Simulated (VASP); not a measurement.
Energy against volume of BaZrO3 (cubic perovskite). Level of theory: LDA (Ceperley-Alder, Perdew-Zunger), VASP's LDA PAW potentials (set 64) (plane waves; VASP).

```tsv
V (Å³/atom)	E (eV/atom)
13.532	-9.11590
13.964	-9.14024
14.396	-9.14798
14.828	-9.14154
15.260	-9.12311
```

Task: Fit a third-order Birch-Murnaghan equation of state.

Result: 
```json
{
 "volume_per_atom": "14.40 Å³/atom",
 "bulk_modulus": "174 GPa",
 "pressure_derivative_of_the_bulk_modulus": "4.39",
 "lattice_constant_a": "4.161 Å"
}
```

Measured: bulk modulus 189 GPa (computed value off by -7.9 %), as given by M. Sepliarsky et al., Physical Review B (2023), arXiv:2212.03924; a 4.191 Å (computed value off by -0.7 %), as given by Evaestov et al., (2010), arXiv:1010.1170. The calculation is for a static lattice, while the measured bulk modulus, a hold thermal and zero-point effects, which usually expand and soften a lattice. They can explain part of the difference in a, but not why the computed bulk modulus is below the measured one.

The compound is BaZrO3 in the cubic perovskite structure. It was relaxed first.
